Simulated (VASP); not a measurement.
# Na4CoO3 (Cc) in VASP: electric field gradients with PBEsol+U

Aim: the electric field gradients of Na4CoO3 with PBEsol+U.

Everything below comes from runs of VASP 6.6.1. Logs are shortened: lines on timing, memory, paths and dates and some standing lists are left out, and cuts for length are marked.

### 1 The cell of the first run

Symmetry: Cc, No. 9, monoclinic system. Conventional cell: a = 10.993 Å, b = 5.749 Å, c = 8.130 Å, α = 90.00°, β = 113.96°, γ = 90.00°. Within 2.4 Å of Co (site symmetry 1) lie 3 O at 1.82 to 1.91 Å. Within 3.1 Å of Na (site symmetry 1) lie 4 O at 2.34 to 2.54 Å and 3 Na at 2.99 to 3.08 Å and 1 Co at 3.04 Å. Within 3.0 Å of Na (site symmetry 1) lie 4 O at 2.28 to 2.75 Å and 1 Na at 3.00 Å. Na (site symmetry 1) has 4 O at 2.29 to 2.35 Å and 1 Co at 2.96 Å and 1 Na at 2.99 Å within 3.0 Å. Na (site symmetry 1) has 3 O at 2.22 to 2.29 Å within 2.9 Å. O (site symmetry 1) has 1 Co at 1.82 Å and 3 Na at 2.29 to 2.35 Å within 2.4 Å. O (site symmetry 1) has 1 Co at 1.87 Å and 4 Na at 2.22 to 2.35 Å within 2.5 Å. O (site symmetry 1) has 1 Co at 1.91 Å and 5 Na at 2.27 to 2.39 Å within 2.5 Å.

### 2 Electric field gradients, PBEsol+U, collinear spin, ferromagnetic start

INCAR

```
ALGO = Normal
EDIFF = 1E-8
ENCUT = 520
GGA = PS
ISIF = 2
ISMEAR = -1
ISPIN = 2
KPAR = 4
LASPH = T
LCHARG = F
LDAU = T
LDAUJ = 0 0 0
LDAUL = 2 -1 -1
LDAUPRINT = 1
LDAUTYPE = 2
LDAUU = 3 0 0
LEFG = T
LMAXMIX = 4
LORBIT = 11
LREAL = Auto
LWAVE = F
MAGMOM = 2.3 2.3 0 0 0 0 0 0 0 0 0 0 0 0 0 0
NBANDS = 73
NELM = 150
PREC = Accurate
SIGMA = 0.02
```

KPOINTS

```
k-points
0
Gamma
  5 5 3
```

POSCAR

```
Na4CoO3
1.0
    5.4965000000     -2.8745000000      0.0000000000
    5.4965000000      2.8745000000      0.0000000000
   -3.3015829917      0.0000000000      7.4294313207
Co Na O
2 8 6
Direct
    0.6654998082      0.3665290728      0.7871397269
    0.3665290728      0.6654998082      0.2871397269
    0.1354388903      0.5537805276      0.8877341370
    0.5537805276      0.1354388903      0.3877341370
    0.7573127492      0.0953936069      0.0745420196
    0.0953936069      0.7573127492      0.5745420196
    0.9008148812      0.5876591316      0.1660273775
    0.5876591316      0.9008148812      0.6660273775
    0.3064255987      0.9894367497      0.9824576538
    0.9894367497      0.3064255987      0.4824576538
    0.6882651860      0.6682305154      0.8724233701
    0.6682305154      0.6882651860      0.3724233701
    0.9164925268      0.0191265521      0.8303906981
    0.0191265521      0.9164925268      0.3303906981
    0.3543731397      0.3446210639      0.6460850169
    0.3446210639      0.3543731397      0.1460850169
```

Potentials or basis: VASP PAW PBE potentials, release 64 (Co, Na_pv, O).

Started as:

```bash
> cat potpaw_PBE.64/Co/POTCAR potpaw_PBE.64/Na_pv/POTCAR potpaw_PBE.64/O/POTCAR > POTCAR
> mpirun -np 4 vasp_std > vasp.out
```

OUTCAR:

```text
EDIFF = 1E-8
   ENCUT = 520
   GGA = PS
   ISIF = 2
   ISMEAR = -1
   ISPIN = 2
   LASPH = T
   LORBIT = 11
   LREAL = Auto
   NELM = 150
   PREC = Accurate

 ion  position               nearest neighbor table
   1  0.665  0.367  0.787-  11 1.82  13 1.87  15 1.91   8 2.96
   2  0.367  0.665  0.287-  12 1.82  14 1.87  16 1.91   7 2.96
   3  0.135  0.554  0.888-  15 2.34
   4  0.554  0.135  0.388-  16 2.34
   5  0.757  0.095  0.075-  16 2.28  13 2.31  14 2.32
   6  0.095  0.757  0.575-  15 2.28  14 2.31  13 2.32
   7  0.901  0.588  0.166-  12 2.29  16 2.30  14 2.35  11 2.35   2 2.96
   8  0.588  0.901  0.666-  11 2.29  15 2.30  13 2.35  12 2.35   1 2.96
   9  0.306  0.989  0.982-  13 2.22  16 2.27  11 2.29
  10  0.989  0.306  0.482-  14 2.22  15 2.27  12 2.29
  11  0.688  0.668  0.872-   1 1.82   9 2.29   8 2.29   7 2.35
  12  0.668  0.688  0.372-   2 1.82  10 2.29   7 2.29   8 2.35
  13  0.916  0.019  0.830-   1 1.87   9 2.22   5 2.31   6 2.32   8 2.35
  14  0.019  0.916  0.330-   2 1.87  10 2.22   6 2.31   5 2.32   7 2.35
  15  0.354  0.345  0.646-   1 1.91  10 2.27   6 2.28   8 2.30   3 2.34
  16  0.345  0.354  0.146-   2 1.91   9 2.27   5 2.28   7 2.30   4 2.34

  LATTYP: Found a base centered monoclinic cell.
 ALAT       =    10.9930000000
 B/A-ratio  =     0.5229691622
 C/A-ratio  =     0.7395615392
 COS(beta)  =    -0.4060987690

  Lattice vectors:

 A1 = (   5.4965000000,  -2.8745000000,   0.0000000000)
 A2 = (   5.4965000000,   2.8745000000,   0.0000000000)
 A3 = (  -3.3015829917,   0.0000000000,   7.4294313207)

Analysis of symmetry for initial positions (statically):
=====================================================================
 Subroutine PRICEL returns:
 Original cell was already a primitive cell.

 Routine SETGRP: Setting up the symmetry group for a
 base centered monoclinic supercell.

 Subroutine GETGRP returns: Found  2 space group operations
 (whereof  1 operations were pure point group operations)
 out of a pool of  4 trial point group operations.

The static configuration has the point symmetry C_1 .
 The point group associated with its full space group is C_1h.

Analysis of symmetry for dynamics (positions and initial velocities):
=====================================================================
 Subroutine PRICEL returns:
 Original cell was already a primitive cell.

 Routine SETGRP: Setting up the symmetry group for a
 base centered monoclinic supercell.

 Subroutine GETGRP returns: Found  2 space group operations
 (whereof  1 operations were pure point group operations)
 out of a pool of  4 trial point group operations.

The dynamic configuration has the point symmetry C_1 .
 The point group associated with its full space group is C_1h.

Analysis of structural, dynamic, and magnetic symmetry:
=====================================================================
 Subroutine PRICEL returns:
 Original cell was already a primitive cell.

 Routine SETGRP: Setting up the symmetry group for a
 base centered monoclinic supercell.

 Subroutine GETGRP returns: Found  2 space group operations
 (whereof  1 operations were pure point group operations)
 out of a pool of  4 trial point group operations.

The overall configuration has the point symmetry C_1 .
 The point group associated with its full space group is C_1h.

 Subroutine INISYM returns: Found  2 space group operations
 (whereof  1 operations are pure point group operations),
 and found     1 'primitive' translations

----------------------------------------------------------------------------------------

                                     Primitive cell

  volume of cell :     234.7654

  direct lattice vectors                    reciprocal lattice vectors
     5.496500000 -2.874500000  0.000000000     0.090966979 -0.173943294  0.040425036
     5.496500000  2.874500000  0.000000000     0.090966979  0.173943294  0.040425036
    -3.301582992  0.000000000  7.429431321     0.000000000  0.000000000  0.134599804

  length of vectors
     6.202762489  6.202762489  8.130000000     0.200413184  0.200413184  0.134599804
[... 222 lines left out ...]
  free energy    TOTEN  =       -74.02438841 eV

  energy without entropy =      -74.02438841  energy(sigma->0) =      -74.02438841

 E-fermi :   2.1687     XC(G=0):  -9.1152

 val. band max:        1.6429791454   @ k =   0.0000   0.0000   0.0000
 cond. band min:       2.6966111144   @ k =   0.0000   0.0000   0.0000
 fundamental gap:      1.0536319689
 Fermi energy:         2.1686755606

 spin component 1

 k-point     1 :       0.0000    0.0000    0.0000
  band No.  band energies     occupation
      1     -21.0492      1.00000
      2     -21.0356      1.00000
      3     -20.9924      1.00000
      4     -20.9805      1.00000
      5     -20.9515      1.00000
      6     -20.9504      1.00000
[... 1669 lines left out ...]
     66       7.9144      0.00000
     67       8.3620      0.00000
 Fermi energy:         2.1686755606

 spin component 2

 k-point     1 :       0.0000    0.0000    0.0000
  band No.  band energies     occupation
      1     -21.0481      1.00000
      2     -21.0346      1.00000
      3     -20.9878      1.00000
      4     -20.9732      1.00000
      5     -20.9468      1.00000
      6     -20.9462      1.00000
[... 1669 lines left out ...]
     66       8.0900      0.00000
     67       8.5746      0.00000
 [bands above 67 left out]

------------------------ aborting loop because EDIFF is reached ----------------------------------------

  FORCE on cell =-STRESS in cart. coord.  units (eV):
  Direction    XX          YY          ZZ          XY          YZ          ZX
  --------------------------------------------------------------------------------------
  -------------------------------------------------------------------------------------
  Total       -1.7998765     -1.7968297     -0.6124448      0.0000000      0.0000000     -0.6725340
  in kB      -12.2834167    -12.2626232     -4.1796840      0.0000000      0.0000000     -4.5897678
  external PRESSURE =      -9.5752413 kB  Pullay stress =       0.0000000 kB

 VOLUME and BASIS-vectors are now :
 -----------------------------------------------------------------------------
  energy-cutoff  :      520.00
  volume of cell :      234.77
      direct lattice vectors                 reciprocal lattice vectors
     5.496500000 -2.874500000  0.000000000     0.090966979 -0.173943294  0.040425036
     5.496500000  2.874500000  0.000000000     0.090966979  0.173943294  0.040425036
    -3.301582992  0.000000000  7.429431321     0.000000000  0.000000000  0.134599804

 POSITION                                       TOTAL-FORCE (eV/Angst)
 -----------------------------------------------------------------------------------
      3.07374     -0.85939      5.84800         0.047413      0.026672      0.049131
      4.72453      0.85939      2.13328         0.047413     -0.026672      0.049131
      0.85737      1.20252      6.59536         0.008898      0.001382      0.006614
      2.50816     -1.20252      2.88064         0.008898     -0.001382      0.006614
      4.44079     -1.90269      0.55380         0.006096      0.000645     -0.002671
      2.79000      1.90269      4.26852         0.006096     -0.000645     -0.002671
[... 8 lines left out ...]
      1.70892     -0.02803      4.80004         0.148169     -0.104441      0.116169
      3.35971      0.02803      1.08533         0.148169      0.104441      0.116169
 -----------------------------------------------------------------------------------
    total drift:                                0.002795      0.000000     -0.016007

  FREE ENERGIE OF THE ION-ELECTRON SYSTEM (eV)
  ---------------------------------------------------
  free  energy   TOTEN  =       -74.0243884051 eV

  energy  without entropy=      -74.0243884051  energy(sigma->0) =      -74.02438841

 Electric field gradients (V/A^2)
---------------------------------------------------------------------
 ion       V_xx      V_yy      V_zz      V_xy      V_xz      V_yz
---------------------------------------------------------------------
   1      49.221     2.413   -51.634    49.096    29.251     2.799
   2      49.221     2.413   -51.634   -49.096    29.251    -2.799
   3       5.125    -2.468    -2.656     5.992    13.613     1.747
   4       5.125    -2.468    -2.656    -5.992    13.613    -1.747
   5      12.861    -4.355    -8.506    11.794    17.147    -0.053
   6      12.861    -4.355    -8.506   -11.794    17.147     0.053
[... 8 lines left out ...]
  15      17.908   -14.942    -2.966   -16.789    16.737   -11.689
  16      17.908   -14.942    -2.966    16.789    16.737    11.689
---------------------------------------------------------------------

 Electric field gradients after diagonalization (V/A^2)
 (convention: |V_zz| > |V_xx| > |V_yy|)
----------------------------------------------------------------------
 ion       V_xx      V_yy      V_zz     asymmetry (V_yy - V_xx)/ V_zz
----------------------------------------------------------------------
   1     -61.766   -23.523    85.288       0.448
   2     -61.766   -23.523    85.288       0.448
   3     -13.425    -3.718    17.143       0.566
   4     -13.425    -3.718    17.143       0.566
   5     -20.467    -5.493    25.960       0.577
   6     -20.467    -5.493    25.960       0.577
[... 8 lines left out ...]
  15     -23.496   -11.937    35.433       0.326
  16     -23.496   -11.937    35.433       0.326
----------------------------------------------------------------------

           NMR quadrupolar parameters

 Cq : quadrupolar parameter    Cq=e*Q*V_zz/h
 eta: asymmetry parameters     (V_yy - V_xx)/ V_zz
 Q  : nuclear electric quadrupole moment in mb (millibarn)
----------------------------------------------------------------------
 ion       Cq(MHz)       eta       Q (mb)
----------------------------------------------------------------------
   1       0.206       0.448       1.000
   2       0.206       0.448       1.000
   3       0.041       0.566       1.000
   4       0.041       0.566       1.000
   5       0.063       0.577       1.000
   6       0.063       0.577       1.000
[... 8 lines left out ...]
  15       0.086       0.326       1.000
  16       0.086       0.326       1.000
----------------------------------------------------------------------

 total charge

# of ion       s       p       d       tot
------------------------------------------
    1        0.463   0.512   7.164   8.139
    2        0.463   0.512   7.164   8.139
    3        0.067   5.997   0.000   6.065
    4        0.067   5.997   0.000   6.065
    5        0.072   6.003   0.000   6.075
    6        0.072   6.003   0.000   6.075
[... 8 lines left out ...]
   15        1.547   3.405   0.000   4.952
   16        1.547   3.405   0.000   4.952
--------------------------------------------------
tot         10.785  69.468  14.328  94.581

 magnetization (x)

# of ion       s       p       d       tot
------------------------------------------
    1        0.003   0.039   2.490   2.531
    2        0.003   0.039   2.490   2.531
    3       -0.000  -0.000   0.000  -0.000
    4       -0.000  -0.000   0.000  -0.000
    5       -0.001  -0.000   0.000  -0.001
    6       -0.001  -0.000   0.000  -0.001
[... 8 lines left out ...]
   15        0.004   0.105   0.000   0.109
   16        0.004   0.105   0.000   0.109
--------------------------------------------------
tot          0.032   0.845   4.980   5.857
```

It took 17 min on 4 MPI ranks of AMD EPYC 7R43 (Zen 3), shared host; peak memory 0.76 GiB.

Results:

- Free energy: -74.0244 eV
- Pressure: -1.0 GPa
- Largest force: 0.337 eV/Å
- Band gap on the k mesh: 1.05 eV, direct
- Net moment: 6.00 μB per cell
- Site moments: Co +2.53; Na -0.00, +0.00; O +0.16, +0.13, +0.11 μB
- Valence electrons inside the program's atomic spheres: Co 8.14; Na 6.07, 6.08; O 4.95

Forces on the atoms (eV/Å):
```
Co   0.047  0.027  0.049
Co   0.047 -0.027  0.049
Na   0.009  0.001  0.007
Na   0.009 -0.001  0.007
Na   0.006  0.001 -0.003
Na   0.006 -0.001 -0.003
Na  -0.010 -0.006 -0.004
Na  -0.010  0.006 -0.004
Na  -0.006 -0.005  0.012
Na  -0.006  0.005  0.012
O   -0.273 -0.153 -0.124
O   -0.273  0.153 -0.124
O    0.079  0.230 -0.053
O    0.079 -0.230 -0.053
O    0.148 -0.104  0.116
O    0.148  0.104  0.116
```

Levels at points of the mesh, in eV from the valence-band top:
Spin up:
```csv
k point,band 56,band 57,band 58,band 59,band 60,band 61
"(0.00, 0.00, 0.00)",-0.48,-0.29,-0.24,1.05,3.27,4.23
```
Spin down:
```tsv
k point	band 49	band 50	band 51	band 52	band 53	band 54	band 55	band 56
(0.00, 0.00, 0.00)	-0.88	-0.38	-0.09	0.00	1.50	2.35	2.42	2.50
```

Electric field gradients, principal values (V/Å²):
```
 atom    least   middle  greatest (by size)
 1 Co  -23.523  -61.766              85.288
 2 Co  -23.523  -61.766              85.288
 3 Na   -3.718  -13.425              17.143
 4 Na   -3.718  -13.425              17.143
 5 Na   -5.493  -20.467              25.960
 6 Na   -5.493  -20.467              25.960
 7 Na   -3.075  -15.145              18.221
 8 Na   -3.075  -15.145              18.221
 9 Na   -8.839  -19.148              27.987
10 Na   -8.839  -19.148              27.987
 11 O   -2.870  -16.523              19.393
 12 O   -2.870  -16.523              19.393
 13 O   -9.780  -23.072              32.852
 14 O   -9.780  -23.072              32.852
 15 O  -11.937  -23.496              35.433
 16 O  -11.937  -23.496              35.433
```

Eigenvalues of the final occupation matrices:
| site | spin | trace | eigenvalues |
| --- | --- | --- | --- |
| site 1 d | 1 | 4.84 | 0.91 0.96 0.97 0.99 1.01 |
| site 1 d | 2 | 2.35 | 0.11 0.20 0.28 0.82 0.95 |
| site 2 d | 1 | 4.84 | 0.91 0.96 0.97 0.99 1.01 |
| site 2 d | 2 | 2.35 | 0.11 0.20 0.28 0.82 0.95 |

Caveat: without QUAD_EFG the Cq values of the log hold for a quadrupole moment of 1 mb, not for the nuclei; the PAW data sets were made with another functional, which shifts forces and pressure a little.
